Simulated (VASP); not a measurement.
# YCo (Cmcm) in VASP: single point with PBEsol

Aim: the single point of YCo with PBEsol.

Everything below comes from runs of VASP 6.6.1. Logs are shortened: lines on timing, memory, paths and dates and some standing lists are left out, and cuts for length are marked.

## 1. The cell of the first run

The structure is orthorhombic, space group Cmcm (No. 63). The conventional cell has a = 4.135 Å, b = 10.430 Å, c = 3.847 Å, α = 90.00°, β = 90.00°, γ = 90.00°. Within 3.9 Å of Y (site symmetry m2m) lie 7 Co at 2.91 to 3.17 Å and 8 Y at 3.55 to 3.85 Å. Within 3.0 Å of Co (site symmetry m2m) lie 2 Co at 2.22 Å and 6 Y at 2.91 to 2.97 Å.

## 2. Single point, PBEsol, collinear spin, ferromagnetic start

INCAR reads:

```
  PREC = Accurate
  ENCUT = 520
  EDIFF = 1E-6
  ISMEAR = -1
  SIGMA = 0.1
  LREAL = F
  LASPH = T
  NELM = 150
  ALGO = Normal
  ISIF = 2
  LWAVE = F
  LCHARG = F
  ISPIN = 2
  MAGMOM = 0 0 2 2
  LORBIT = 11
  LMAXMIX = 4
  GGA = PS
  NBANDS = 32
  KPAR = 4
```

KPOINTS reads:

```
regular mesh
0
Gamma
  12 12 12
```

POSCAR reads:

```
YCo
1.0
    2.0674917790     -5.2151665575      0.0000000000
    2.0674917790      5.2151665575      0.0000000000
    0.0000000000      0.0000000000      3.8465081500
Y Co
2 2
Direct
    0.1427775600      0.8572224400      0.2500000000
    0.8572224400      0.1427775600      0.7500000000
    0.4467931400      0.5532068600      0.2500000000
    0.5532068600      0.4467931400      0.7500000000
```

Potentials or basis: VASP PAW PBE potentials, release 64 (Y_sv, Co).

Launch:

```
$ cat potpaw_PBE.64/Y_sv/POTCAR potpaw_PBE.64/Co/POTCAR > POTCAR
$ mpirun -np 4 vasp_std > vasp.out
```

OUTCAR:

```text
PREC = Accurate
   ENCUT = 520
   EDIFF = 1E-6
   ISMEAR = -1
   LREAL = F
   LASPH = T
   NELM = 150
   ISIF = 2
   ISPIN = 2
   LORBIT = 11
   GGA = PS

 ion  position               nearest neighbor table
   1  0.143  0.857  0.250-   3 2.91   3 2.91   4 2.97   4 2.97   4 2.97   4 2.97   3 3.17   2 3.55
                             2 3.55   2 3.60   2 3.60   2 3.60   2 3.60
   2  0.857  0.143  0.750-   4 2.91   4 2.91   3 2.97   3 2.97   3 2.97   3 2.97   4 3.17   1 3.55
                             1 3.55   1 3.60   1 3.60   1 3.60   1 3.60
   3  0.447  0.553  0.250-   4 2.22   4 2.22   1 2.91   1 2.91   2 2.97   2 2.97   2 2.97   2 2.97
                             1 3.17
   4  0.553  0.447  0.750-   3 2.22   3 2.22   2 2.91   2 2.91   1 2.97   1 2.97   1 2.97   1 2.97
                             2 3.17

  LATTYP: Found a base centered orthorhombic cell.
 ALAT       =     4.1349835580
 B/A-ratio  =     2.5224606020
 C/A-ratio  =     0.9302354159

  Lattice vectors:

 A1 = (   2.0674917790,  -5.2151665575,   0.0000000000)
 A2 = (   2.0674917790,   5.2151665575,   0.0000000000)
 A3 = (   0.0000000000,   0.0000000000,   3.8465081500)

Analysis of symmetry for initial positions (statically):
=====================================================================
 Subroutine PRICEL returns:
 Original cell was already a primitive cell.

 Routine SETGRP: Setting up the symmetry group for a
 base centered orthorhombic supercell.

 Subroutine GETGRP returns: Found  8 space group operations
 (whereof  4 operations were pure point group operations)
 out of a pool of  8 trial point group operations.

The static configuration has the point symmetry C_2h.
 The point group associated with its full space group is D_2h.

Analysis of symmetry for dynamics (positions and initial velocities):
=====================================================================
 Subroutine PRICEL returns:
 Original cell was already a primitive cell.

 Routine SETGRP: Setting up the symmetry group for a
 base centered orthorhombic supercell.

 Subroutine GETGRP returns: Found  8 space group operations
 (whereof  4 operations were pure point group operations)
 out of a pool of  8 trial point group operations.

The dynamic configuration has the point symmetry C_2h.
 The point group associated with its full space group is D_2h.

Analysis of structural, dynamic, and magnetic symmetry:
=====================================================================
 Subroutine PRICEL returns:
 Original cell was already a primitive cell.

 Routine SETGRP: Setting up the symmetry group for a
 base centered orthorhombic supercell.

 Subroutine GETGRP returns: Found  8 space group operations
 (whereof  4 operations were pure point group operations)
 out of a pool of  8 trial point group operations.

The overall configuration has the point symmetry C_2h.
 The point group associated with its full space group is D_2h.

 Subroutine INISYM returns: Found  8 space group operations
 (whereof  4 operations are pure point group operations),
 and found     1 'primitive' translations

----------------------------------------------------------------------------------------

                                     Primitive cell

  volume of cell :      82.9485

  direct lattice vectors                    reciprocal lattice vectors
     2.067491779 -5.215166557  0.000000000     0.241838930 -0.095874215  0.000000000
     2.067491779  5.215166557  0.000000000     0.241838930  0.095874215  0.000000000
     0.000000000  0.000000000  3.846508150     0.000000000  0.000000000  0.259976051

  length of vectors
     5.610034267  5.610034267  3.846508150     0.260149828  0.260149828  0.259976051

  position of ions in fractional coordinates (direct lattice)
     0.142777560  0.857222440  0.250000000
     0.857222440  0.142777560  0.750000000
     0.446793140  0.553206860  0.250000000
     0.553206860  0.446793140  0.750000000

  ion indices of the primitive-cell ions
   primitive index   ion index
[... 30 lines left out ...]

 Following reciprocal coordinates:
            Coordinates               Weight
  0.000000  0.000000  0.000000      1.000000
  0.083333  0.000000  0.000000      4.000000
  0.166667 -0.000000  0.000000      4.000000
  0.250000  0.000000  0.000000      4.000000
  0.333333 -0.000000  0.000000      4.000000
  0.416667 -0.000000  0.000000      4.000000
[... 16 lines left out ...]
  0.500000  0.166667  0.000000      4.000000
 -0.416667  0.166667  0.000000      4.000000
 [... further k-points ...]
   k-points           NKPTS =    301   k-points in BZ     NKDIM =    301   number of bands    NBANDS=     32
   number of dos      NEDOS =    301   number of ions     NIONS =      4
   total plane-waves  NPLWV =  52920
   dimension x,y,z NGX =    42 NGY =   42 NGZ =   30
   dimension x,y,z NGXF=    84 NGYF=   84 NGZF=   60
   ions per type =               2   2
   NGX,Y,Z   is equivalent  to a cutoff of  12.45, 12.45, 12.97 a.u.
   NGXF,Y,Z  is equivalent  to a cutoff of  24.89, 24.89, 25.93 a.u.
 SYSTEM =  unknown system
   PREC   = accura    normal or accurate (medium, high low for compatibility)
   ISTART =      0    job   : 0-new  1-cont  2-samecut
   ICHARG =      2    charge: 1-file 2-atom 10-const
   ISPIN  =      2    spin polarized calculation?
   LNONCOLLINEAR =      F non collinear calculations
   LSORBIT =      F    spin-orbit coupling
   LASPH  =      T    aspherical Exc in radial PAW
   ENCUT  =  520.0 eV  38.22 Ry    6.18 a.u.  10.43 10.43  7.15*2*pi/ulx,y,z
   NELM   =    150;   NELMIN=  2; NELMDL= -5     # of ELM steps
   EDIFF  = 0.1E-05   stopping-criterion for ELM
   LREAL  =      F    real-space projection
   EDIFFG = 0.1E-04   stopping-criterion for IOM
   NSW    =      0    number of steps for IOM
   IBRION =     -1    ionic relax: 0-MD 1-quasi-New 2-CG
   NFREE  =      0    steps in history (QN), initial steepest desc. (CG)
   ISIF   =      2    stress and relaxation
   ISYM   =      2    0-nonsym 1-usesym 2-fastsym
   POTIM  = 0.5000    time-step for ionic-motion
   TEBEG  =    0.0;   TEEND  =   0.0 temperature during run
   PSTRESS=    0.0 pullay stress
   NELECT =      40.0000    total number of electrons
   NUPDOWN=      -1.0000    fix difference up-down
   EMIN   =  10.00;   EMAX   =-10.00  energy-range for DOS
   EFERMI =   0.00;   METHOD = LEGACY
   ISMEAR =    -1;   SIGMA  =   0.10  broadening in eV -4-tet -1-fermi 0-gaus
   EFERMI_NEDOS =   21; number of points for ismear=-14 and -15
   IALGO  =     38    algorithm
   IMIX   =      4    mixing-type and parameters
     AMIX     =   0.40;   BMIX     =  1.00
     AMIX_MAG =   1.60;   BMIX_MAG =  1.00
  volume/ion in A,a.u.               =      20.74       139.94
  Fermi-wavevector in a.u.,A,eV,Ry     =   1.283784  2.426000 22.423780  1.648101
  Thomas-Fermi vector in A             =   2.416016
   LORBIT       =     11    0 simple, 1 ext, 2 COOP (PROOUT), +10 PAW based schemes
   GGA     = PS    functional components
   LHFCALC =     F    Hartree Fock is set to
   AEXX    =    0.0000 exact exchange contribution
   IVDW    =     0    specifies the selected vdW correction
   LEPSILON=     F    determine dielectric tensor
   LRPA    =     F    only Hartree local field effects (RPA)
 spin polarized calculation
  energy-cutoff  :      520.00
  volume of cell :       82.95
 maximum number of plane-waves:      2252
 NGX is ok and might be reduce to    42
   NGX = 21   NGY = 21   NGZ = 15

 number of electron      40.0000006 magnetization       1.3539339

 number of electron      40.0000004 magnetization      -0.6618047

 Free energy of the ion-electron system (eV)
  ---------------------------------------------------
  ext. energy  EPLUGINS =         0.00000000
  ---------------------------------------------------
  free energy    TOTEN  =       -29.83962130 eV

  energy without entropy =      -29.69772540  energy(sigma->0) =      -29.76867335

 E-fermi :   4.8692     XC(G=0): -10.8128

 val. band max:        4.8687505394   @ k =  -0.0833   0.0833   0.4167
 cond. band min:       4.8692570135   @ k =   0.3333   0.0833   0.0833
 fundamental gap:      0.0005064742
 Fermi energy:         4.8692429077

 spin component 1

 k-point     1 :       0.0000    0.0000    0.0000
  band No.  band energies     occupation
      1     -37.4422      1.00000
      2     -37.3739      1.00000
      3     -17.6909      1.00000
      4     -17.4844      1.00000
      5     -17.4476      1.00000
      6     -17.3319      1.00000
[... 829 lines left out ...]
     31      10.1850      0.00000
     32      12.7883      0.00000

 [... further k-points ...]

 spin component 2

 k-point     1 :       0.0000    0.0000    0.0000
  band No.  band energies     occupation
      1     -37.3964      1.00000
      2     -37.3288      1.00000
      3     -17.6311      1.00000
      4     -17.4253      1.00000
      5     -17.3914      1.00000
      6     -17.2773      1.00000
[... 829 lines left out ...]
     31      10.2177      0.00000
     32      12.8012      0.00000

 [... further k-points ...]

------------------------ aborting loop because EDIFF is reached ----------------------------------------

  FORCE on cell =-STRESS in cart. coord.  units (eV):
  Direction    XX          YY          ZZ          XY          YZ          ZX
  --------------------------------------------------------------------------------------
  -------------------------------------------------------------------------------------
  Total       -2.8269645     -2.7236147     -2.1283008      0.0000000      0.0000000      0.0000000
  in kB      -54.6037290    -52.6074962    -41.1088147      0.0000000      0.0000000      0.0000000
  external PRESSURE =     -49.4400133 kB  Pullay stress =       0.0000000 kB

 VOLUME and BASIS-vectors are now :
 -----------------------------------------------------------------------------
  energy-cutoff  :      520.00
  volume of cell :       82.95
      direct lattice vectors                 reciprocal lattice vectors
     2.067491779 -5.215166557  0.000000000     0.241838930 -0.095874215  0.000000000
     2.067491779  5.215166557  0.000000000     0.241838930  0.095874215  0.000000000
     0.000000000  0.000000000  3.846508150     0.000000000  0.000000000  0.259976051

 POSITION                                       TOTAL-FORCE (eV/Angst)
 -----------------------------------------------------------------------------------
      2.06749      3.72595      0.96163         0.000000      0.103226      0.000000
      2.06749     -3.72595      2.88488         0.000000     -0.103226      0.000000
      2.06749      0.55497      0.96163         0.000000     -0.086439     -0.000000
      2.06749     -0.55497      2.88488         0.000000      0.086439      0.000000
 -----------------------------------------------------------------------------------
    total drift:                               -0.000000     -0.000000     -0.000000

  FREE ENERGIE OF THE ION-ELECTRON SYSTEM (eV)
  ---------------------------------------------------
  free  energy   TOTEN  =       -29.8396212977 eV

  energy  without entropy=      -29.6977253962  energy(sigma->0) =      -29.76867335

 total charge

# of ion       s       p       d       f       tot
--------------------------------------------------
    1        2.262   6.335   0.934   0.028   9.559
    2        2.262   6.335   0.934   0.028   9.559
    3        0.550   0.371   7.348   0.000   8.269
    4        0.550   0.371   7.348   0.000   8.269
--------------------------------------------------
tot          5.624  13.411  16.564   0.056  35.656

 magnetization (x)

# of ion       s       p       d       f       tot
--------------------------------------------------
    1        0.005   0.031   0.083   0.001   0.121
    2        0.005   0.031   0.083   0.001   0.121
    3        0.000   0.015  -0.534   0.000  -0.518
    4        0.000   0.015  -0.534   0.000  -0.518
--------------------------------------------------
tot          0.011   0.093  -0.902   0.002  -0.795
```

Wall time 13 min (4 MPI ranks of Intel Xeon Platinum 8488C (Sapphire Rapids), shared host); peak memory 1.2 GiB.

Results:

```yaml
Free_energy: -29.8396 eV
Pressure: -4.9 GPa
Largest_force: 0.103 eV/Å
Net_moment: -0.66 μB per cell
Site_moments: Y +0.12; Co -0.52 μB
Valence_electrons_inside_the_program's_atomic_spheres: Y 9.56; Co 8.27
```

Forces on the atoms (eV/Å):
```
Y    0.000  0.103  0.000
Y    0.000 -0.103  0.000
Co   0.000 -0.086  0.000
Co   0.000  0.086  0.000
```

Stress tensor (GPa, compression positive):
```
-5.46  0.00  0.00
 0.00 -5.26  0.00
 0.00  0.00 -4.11
```

Caveat: the cell stands under tension; the PAW data sets were made with another functional, which shifts forces and pressure a little.
